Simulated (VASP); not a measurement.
# Li3Mg (Pmm2) in VASP: single point with PBEsol

Aim: the single point of Li3Mg with PBEsol.

Everything below comes from runs of VASP 6.6.1. Logs are shortened: lines on timing, memory, paths and dates and some standing lists are left out, and cuts for length are marked.

## 1. The cell of the first run

Symmetry: Pmm2, No. 25, orthorhombic system. Conventional cell: a = 3.127 Å, b = 5.181 Å, c = 5.408 Å, α = 90.00°, β = 90.00°, γ = 90.00°. Li (site symmetry mm2) is surrounded by 10 Li at 3.12 to 3.15 Å and 2 Mg at 3.20 Å. Around Li (site symmetry mm2) lie 8 Li at 3.12 to 3.19 Å and 4 Mg at 3.13 Å. Li (site symmetry mm2) is surrounded by 4 Mg at 3.09 to 3.16 Å and 8 Li at 3.13 to 3.19 Å. Mg (site symmetry mm2) has 10 Li at 3.09 to 3.20 Å and 2 Mg at 3.13 Å as nearest neighbours.

The cell comes from a database or a generator and needn't be the stable form of this composition.

## 2. Single point, PBEsol (functional PBEsol, strained and moved within the space group)

INCAR

```
PREC     = Accurate       # precision mode
ENCUT    = 520            # plane-wave cutoff, eV
EDIFF    = 1E-6           # SCF threshold, eV
ISMEAR   = 0              # smearing method
SIGMA    = 0.1            # smearing width, eV
LREAL    = False          # projectors in reciprocal space
LASPH    = True           # aspherical terms in the spheres
NELM     = 100            # most SCF steps
ALGO     = Normal         # electronic algorithm
ISIF     = 2              # what is computed and relaxed
LWAVE    = False          # write WAVECAR
LCHARG   = False          # write CHGCAR
GGA      = PS             # functional
NBANDS   = 14             # bands
```

KPOINTS

```
regular mesh
0
Gamma
  14 8 8
```

POSCAR

```
Li3Mg
1.0
    3.1273230229      0.0000000000      0.0000000000
    0.0000000000      5.1812949293      0.0000000000
    0.0000000000      0.0000000000      5.4084972915
Li Mg
3 1
Direct
    0.0000000000      0.0000000000      0.9945255000
    0.5000000000      0.0000000000      0.4934036100
    0.5000000000      0.5000000000      0.8360069900
    0.0000000000      0.5000000000      0.3427309000
```

Potentials or basis: VASP PAW PBE potentials, release 64 (Li_sv, Mg).

On the command line:

```
> cat potpaw_PBE.64/Li_sv/POTCAR potpaw_PBE.64/Mg/POTCAR > POTCAR
> mpirun -np 1 vasp_std > vasp.out
```

OUTCAR:

```text
PREC = Accurate
   ENCUT = 520
   EDIFF = 1E-6
   ISMEAR = 0
   LREAL = False
   LASPH = True
   NELM = 100
   ISIF = 2
   GGA = PS

 ion  position               nearest neighbor table
   1  0.000  0.000  0.995-
   2  0.500  0.000  0.493-
   3  0.500  0.500  0.836-   4 3.09   4 3.09
   4  0.000  0.500  0.343-   3 3.09   3 3.09

  LATTYP: Found a simple orthorhombic cell.
 ALAT       =     3.1273230229
 B/A-ratio  =     1.6567827792
 C/A-ratio  =     1.7294335289

  Lattice vectors:

 A1 = (   3.1273230229,   0.0000000000,   0.0000000000)
 A2 = (   0.0000000000,   5.1812949293,   0.0000000000)
 A3 = (   0.0000000000,   0.0000000000,   5.4084972915)

Analysis of symmetry for initial positions (statically):
=====================================================================
 Subroutine PRICEL returns:
 Original cell was already a primitive cell.

 Routine SETGRP: Setting up the symmetry group for a
 simple orthorhombic supercell.

 Subroutine GETGRP returns: Found  4 space group operations
 (whereof  4 operations were pure point group operations)
 out of a pool of  8 trial point group operations.

The static configuration has the point symmetry C_2v.

Analysis of symmetry for dynamics (positions and initial velocities):
=====================================================================
 Subroutine PRICEL returns:
 Original cell was already a primitive cell.

 Routine SETGRP: Setting up the symmetry group for a
 simple orthorhombic supercell.

 Subroutine GETGRP returns: Found  4 space group operations
 (whereof  4 operations were pure point group operations)
 out of a pool of  8 trial point group operations.

The dynamic configuration has the point symmetry C_2v.

 Subroutine INISYM returns: Found  4 space group operations
 (whereof  4 operations are pure point group operations),
 and found     1 'primitive' translations

----------------------------------------------------------------------------------------

                                     Primitive cell

  volume of cell :      87.6370

  direct lattice vectors                    reciprocal lattice vectors
     3.127323023  0.000000000  0.000000000     0.319762299  0.000000000  0.000000000
     0.000000000  5.181294929  0.000000000     0.000000000  0.193001945  0.000000000
     0.000000000  0.000000000  5.408497291     0.000000000  0.000000000  0.184894241

  length of vectors
     3.127323023  5.181294929  5.408497291     0.319762299  0.193001945  0.184894241

  position of ions in fractional coordinates (direct lattice)
     0.000000000  0.000000000  0.994525500
     0.500000000  0.000000000  0.493403610
     0.500000000  0.500000000  0.836006990
     0.000000000  0.500000000  0.342730900

  ion indices of the primitive-cell ions
   primitive index   ion index
                 1           1
                 2           2
                 3           3
                 4           4

----------------------------------------------------------------------------------------

 KPOINTS: regular mesh

Automatic generation of k-mesh.
 Grid dimensions read from file:
 generate k-points for:   14    8    8

 Generating k-lattice:

  Cartesian coordinates                     Fractional coordinates (reciprocal lattice)
     0.022840164  0.000000000  0.000000000     0.071428571  0.000000000  0.000000000
     0.000000000  0.024125243  0.000000000     0.000000000  0.125000000  0.000000000
     0.000000000  0.000000000  0.023111780     0.000000000  0.000000000  0.125000000

  Length of vectors
     0.022840164  0.024125243  0.023111780

  Shift w.r.t. Gamma in fractional coordinates (k-lattice)
     0.000000000  0.000000000  0.000000000

 Subroutine IBZKPT returns following result:
 ===========================================

 Found    200 irreducible k-points:

 Following reciprocal coordinates:
            Coordinates               Weight
  0.000000  0.000000  0.000000      1.000000
  0.071429  0.000000  0.000000      2.000000
  0.142857  0.000000  0.000000      2.000000
  0.214286  0.000000  0.000000      2.000000
  0.285714  0.000000  0.000000      2.000000
  0.357143  0.000000  0.000000      2.000000
[... 16 lines left out ...]
  0.428571  0.250000  0.000000      4.000000
  0.500000  0.250000  0.000000      2.000000
 [... further k-points ...]
   k-points           NKPTS =    200   k-points in BZ     NKDIM =    200   number of bands    NBANDS=     14
   number of dos      NEDOS =    301   number of ions     NIONS =      4
   total plane-waves  NPLWV =  38400
   dimension x,y,z NGX =    24 NGY =   40 NGZ =   40
   dimension x,y,z NGXF=    48 NGYF=   80 NGZF=   80
   ions per type =               3   1
   NGX,Y,Z   is equivalent  to a cutoff of  12.76, 12.83, 12.30 a.u.
   NGXF,Y,Z  is equivalent  to a cutoff of  25.52, 25.67, 24.59 a.u.
 SYSTEM =  unknown system
   PREC   = accura    normal or accurate (medium, high low for compatibility)
   ISTART =      0    job   : 0-new  1-cont  2-samecut
   ICHARG =      2    charge: 1-file 2-atom 10-const
   ISPIN  =      1    spin polarized calculation?
   LNONCOLLINEAR =      F non collinear calculations
   LSORBIT =      F    spin-orbit coupling
   LASPH  =      T    aspherical Exc in radial PAW
   ENCUT  =  520.0 eV  38.22 Ry    6.18 a.u.   5.81  9.63 10.06*2*pi/ulx,y,z
   NELM   =    100;   NELMIN=  2; NELMDL= -5     # of ELM steps
   EDIFF  = 0.1E-05   stopping-criterion for ELM
   LREAL  =      F    real-space projection
   EDIFFG = 0.1E-04   stopping-criterion for IOM
   NSW    =      0    number of steps for IOM
   IBRION =     -1    ionic relax: 0-MD 1-quasi-New 2-CG
   NFREE  =      0    steps in history (QN), initial steepest desc. (CG)
   ISIF   =      2    stress and relaxation
   ISYM   =      2    0-nonsym 1-usesym 2-fastsym
   POTIM  = 0.5000    time-step for ionic-motion
   TEBEG  =    0.0;   TEEND  =   0.0 temperature during run
   PSTRESS=    0.0 pullay stress
   NELECT =      11.0000    total number of electrons
   NUPDOWN=      -1.0000    fix difference up-down
   EMIN   =  10.00;   EMAX   =-10.00  energy-range for DOS
   EFERMI =   0.00;   METHOD = LEGACY
   ISMEAR =     0;   SIGMA  =   0.10  broadening in eV -4-tet -1-fermi 0-gaus
   EFERMI_NEDOS =   21; number of points for ismear=-14 and -15
   IALGO  =     38    algorithm
   IMIX   =      4    mixing-type and parameters
     AMIX     =   0.40;   BMIX     =  1.00
     AMIX_MAG =   1.60;   BMIX_MAG =  1.00
  volume/ion in A,a.u.               =      21.91       147.85
  Fermi-wavevector in a.u.,A,eV,Ry     =   0.819678  1.548966  9.141369  0.671872
  Thomas-Fermi vector in A             =   1.930525
   LORBIT       =      0    0 simple, 1 ext, 2 COOP (PROOUT), +10 PAW based schemes
   GGA     = PS    functional components
   LHFCALC =     F    Hartree Fock is set to
   AEXX    =    0.0000 exact exchange contribution
   IVDW    =     0    specifies the selected vdW correction
   LEPSILON=     F    determine dielectric tensor
   LRPA    =     F    only Hartree local field effects (RPA)
 non-spin polarized calculation
 Gauss-broadening in eV      SIGMA  =   0.10
  energy-cutoff  :      520.00
  volume of cell :       87.64
 maximum number of plane-waves:      2384
 NGX is ok and might be reduce to    24
   NGX = 11   NGY = 19   NGZ = 21

 number of electron      10.9999982 magnetization

 Free energy of the ion-electron system (eV)
  ---------------------------------------------------
  ext. energy  EPLUGINS =         0.00000000
  ---------------------------------------------------
  free energy    TOTEN  =        -7.71043566 eV

  energy without entropy =       -7.70105967  energy(sigma->0) =       -7.70574766

 E-fermi :   0.9207     XC(G=0):  -7.3292

 val. band max:        0.9184747885   @ k =   0.5000   0.5000   0.3750
 cond. band min:       0.9241004296   @ k =   0.4286   0.2500   0.1250
 fundamental gap:      0.0056256412
 Fermi energy:         0.9207497188

 k-point     1 :       0.0000    0.0000    0.0000
  band No.  band energies     occupation
      1     -45.1124      2.00000
      2     -44.9155      2.00000
      3     -44.9112      2.00000
      4      -3.7043      2.00000
      5       0.4012      2.00000
      6       0.4566      2.00000
      7       1.2424      0.00001
      8       2.5968      0.00000
      9       4.9618      0.00000
     10       5.9695      0.00000
     11       5.9724      0.00000
     12       7.6646      0.00000
     13       8.9405      0.00000
     14      12.4160      0.00000

 k-point     2 :       0.0714    0.0000    0.0000
  band No.  band energies     occupation
      1     -45.1121      2.00000
      2     -44.9153      2.00000
      3     -44.9110      2.00000
      4      -3.6351      2.00000
      5       0.4742      2.00000
      6       0.5319      2.00000
      7       1.3038      0.00000
      8       2.6402      0.00000
      9       5.0360      0.00000
     10       5.9904      0.00000
     11       6.0446      0.00000
     12       6.9832      0.00000
     13       9.1858      0.00000
     14      12.0416      0.00000

 k-point     3 :       0.1429    0.0000    0.0000
  band No.  band energies     occupation
      1     -45.1114      2.00000
      2     -44.9146      2.00000
      3     -44.9103      2.00000
      4      -3.4274      2.00000
      5       0.6923      1.99876
      6       0.7580      1.97865
      7       1.4867      0.00000
      8       2.7671      0.00000
      9       5.2582      0.00000
     10       5.6147      0.00000
     11       6.1953      0.00000
     12       6.2581      0.00000
     13       9.3708      0.00000
     14      10.7518      0.00000
[... 324 lines left out ...]
 k-point    23 :       0.4286    0.2500    0.0000
  band No.  band energies     occupation
      1     -45.1076      2.00000
      2     -44.9104      2.00000
      3     -44.9071      2.00000
      4      -1.0003      2.00000
      5       0.8941      1.29351
      6       1.4847      0.00000
      7       2.7216      0.00000
      8       3.3424      0.00000
      9       4.6381      0.00000
     10       5.4127      0.00000
     11       5.4305      0.00000
     12       6.1247      0.00000
     13       6.7445      0.00000
     14       7.2177      0.00000

 k-point    24 :       0.5000    0.2500    0.0000
  band No.  band energies     occupation
      1     -45.1073      2.00000
      2     -44.9102      2.00000
      3     -44.9069      2.00000
      4      -0.3233      2.00000
      5       0.1096      2.00000
      6       2.1904      0.00000
      7       2.1934      0.00000
      8       4.2009      0.00000
      9       4.3004      0.00000
     10       4.9652      0.00000
     11       5.1604      0.00000
     12       6.5165      0.00000
     13       6.5523      0.00000
     14       7.5038      0.00000

 [... further k-points ...]

------------------------ aborting loop because EDIFF is reached ----------------------------------------

  FORCE on cell =-STRESS in cart. coord.  units (eV):
  Direction    XX          YY          ZZ          XY          YZ          ZX
  --------------------------------------------------------------------------------------
  -------------------------------------------------------------------------------------
  Total       -0.5763012     -0.8331184     -0.8607415      0.0000000      0.0000000      0.0000000
  in kB      -10.5359189    -15.2310424    -15.7360481      0.0000000      0.0000000      0.0000000
  external PRESSURE =     -13.8343365 kB  Pullay stress =       0.0000000 kB

 VOLUME and BASIS-vectors are now :
 -----------------------------------------------------------------------------
  energy-cutoff  :      520.00
  volume of cell :       87.64
      direct lattice vectors                 reciprocal lattice vectors
     3.127323023  0.000000000  0.000000000     0.319762299  0.000000000  0.000000000
     0.000000000  5.181294929  0.000000000     0.000000000  0.193001945  0.000000000
     0.000000000  0.000000000  5.408497291     0.000000000  0.000000000  0.184894241

 POSITION                                       TOTAL-FORCE (eV/Angst)
 -----------------------------------------------------------------------------------
      0.00000      0.00000      5.37889         0.000000      0.000000      0.023362
      1.56366      0.00000      2.66857         0.000000      0.000000     -0.016113
      1.56366      2.59065      4.52154         0.000000      0.000000      0.023044
      0.00000      2.59065      1.85366         0.000000      0.000000     -0.030293
 -----------------------------------------------------------------------------------
    total drift:                                0.000000     -0.000000     -0.000503

  FREE ENERGIE OF THE ION-ELECTRON SYSTEM (eV)
  ---------------------------------------------------
  free  energy   TOTEN  =        -7.7104356578 eV

  energy  without entropy=       -7.7010596667  energy(sigma->0) =       -7.70574766
```

It took 49 s on 1 thread of Intel Xeon 6975P-C (Granite Rapids), shared host; peak memory 0.34 GiB.

Results:

| Property | Result |
| --- | --- |
| Free energy | -7.7104 eV |
| Largest force | 0.030 eV/Å |
| Band gap on the k mesh | none (metal or under the smearing width) |

Forces on the atoms (eV/Å):
```
Li   0.000  0.000  0.023
Li   0.000  0.000 -0.016
Li   0.000  0.000  0.023
Mg   0.000  0.000 -0.030
```

Caveat: the cutoff is under 1.25 times the usual one of these potentials, so pressure, stress and relaxed cells hold a basis-set (Pulay) error; the PAW data sets were made with another functional, which shifts forces and pressure a little.
